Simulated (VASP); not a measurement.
# ZnSe, energy along a vibration (SMASS = -2): which settings are enough?

ZnSe, atoms displaced along the mode, 2 atoms in the cell. LDA, energy along a line of displacements; PAW potentials Se, Zn (LDA set). VASP 6.6.1.

Wanted: harmonic frequency within 1 %.

Mode: optical mode at Gamma along x.

POSCAR of the starting run:
```
ZnSe
1.0
    0.0000000000      2.8338000000      2.8338000000
    2.8338000000      0.0000000000      2.8338000000
    2.8338000000      2.8338000000      0.0000000000
Se Zn
1 1
Direct
    0.2563931650      0.2436068350      0.2436068350
   -0.0077221572      0.0077221572      0.0077221572

    0.0090584755   0.0000000000   0.0000000000
   -0.0109415245   0.0000000000   0.0000000000
```

The series start from k mesh: 5 × 5 × 5; Cutoff (eV): 360; Step along the mode (Å): 0.02; Electronic threshold (eV): 1e-7; Precision and projection: Accurate, reciprocal space. Each series keeps the choices made before it, and each single choice may use up half of a tolerance.

## k mesh

| k mesh | Harmonic frequency (THz) | Time (s) |
|---|---|---|
| 2 × 2 × 2 | 5.989 | 6.2 |
| 3 × 3 × 3 | 6.011 | 8.7 |
| 4 × 4 × 4 | 6.022 | 16 |
| 5 × 5 × 5 | 6.02 | 27 |
| 6 × 6 × 6 | 6.022 | 45 |
| 7 × 7 × 7 (reference) | 6.022 | 70 |

Chosen: 3 × 3 × 3, the loosest value from which every tighter one stays within half of the tolerance.

## Cutoff (eV)

| Cutoff (eV) | Harmonic frequency (THz) | Time (s) |
|---|---|---|
| 200 | 6.16 | 3.8 |
| 240 | 5.977 | 4.6 |
| 280 | 5.971 | 5.9 |
| 320 | 5.978 | 6.1 |
| 360 | 6.011 | 8.7 |
| 420 (reference) | 6.015 | 8.8 |

Chosen: 360.

## Electronic threshold (eV)

| Electronic threshold (eV) | Harmonic frequency (THz) | Time (s) |
|---|---|---|
| 0.001 | 5.994 | 7.2 |
| 0.0001 | 5.994 | 7.6 |
| 1e-5 | 5.994 | 8.1 |
| 1e-6 | 5.994 | 8.9 |
| 1e-7 | 5.994 | 11 |
| 1e-8 (reference) | 5.994 | 12 |

Chosen: 0.001.

## Precision and projection

| Precision and projection | Harmonic frequency (THz) | Time (s) |
|---|---|---|
| Accurate, reciprocal space | 5.994 | 7.2 |
| Normal, reciprocal space | 5.995 | 4.0 |
| Normal, Auto | 6.044 | 5.0 |

Chosen: Normal, reciprocal space, the fastest of those that stay within half of the tolerance.

Also changed on the way: Step along the mode (Å): 0.08.

## All choices together

| Input | Harmonic frequency (THz) | Time (s) |
|---|---|---|
| defaults on a coarse mesh (naive) | 5.963 | 1.9 |
| chosen settings | 5.995 | 4.0 |
| reference settings throughout | 6.015 | 68 |

The tolerance is met.

## The input

INCAR:
```
ALGO = Normal
EDIFF = 0.001
ENCUT = 360
GGA = CA
IBRION = 0
ISMEAR = 0
ISYM = 0
KPAR = 2
LASPH = T
LCHARG = F
LREAL = F
LWAVE = F
NELMIN = 4
NSW = 9
POTIM = 1
PREC = Normal
SIGMA = 0.03
SMASS = -2
```

KPOINTS:
```
Automatic mesh
0
Gamma
  3 3 3
  0 0 0
```

POSCAR:
```
ZnSe
1.0
    0.0000000000      2.8338000000      2.8338000000
    2.8338000000      0.0000000000      2.8338000000
    2.8338000000      2.8338000000      0.0000000000
Se Zn
1 1
Direct
    0.2755726601      0.2244273399      0.2244273399
   -0.0308886286      0.0308886286      0.0308886286

    0.0362339021   0.0000000000   0.0000000000
   -0.0437660979   0.0000000000   0.0000000000
```

Commands:
```
cat potpaw_LDA.64/Se/POTCAR potpaw_LDA.64/Zn/POTCAR > POTCAR
mpirun -np 2 vasp_std > vasp.out
```

The naive input happens to agree within the tolerance here, in 1.9 s.

Limits: NELMIN = 4 forces that many electronic steps, so a loose EDIFF looks better here than it is.

The chosen input took VASP 6.6.1 4.0 s on 2 cores (AMD EPYC 9R45 (Zen 5)), a shared host.

## An input that fails: POTIM multiplies the typed steps tenfold

It runs to its end, but against the unchanged starting input it is off by 300 % in the harmonic frequency.

Changes against the starting input:
```
- POTIM = 1
+ POTIM = 10
```
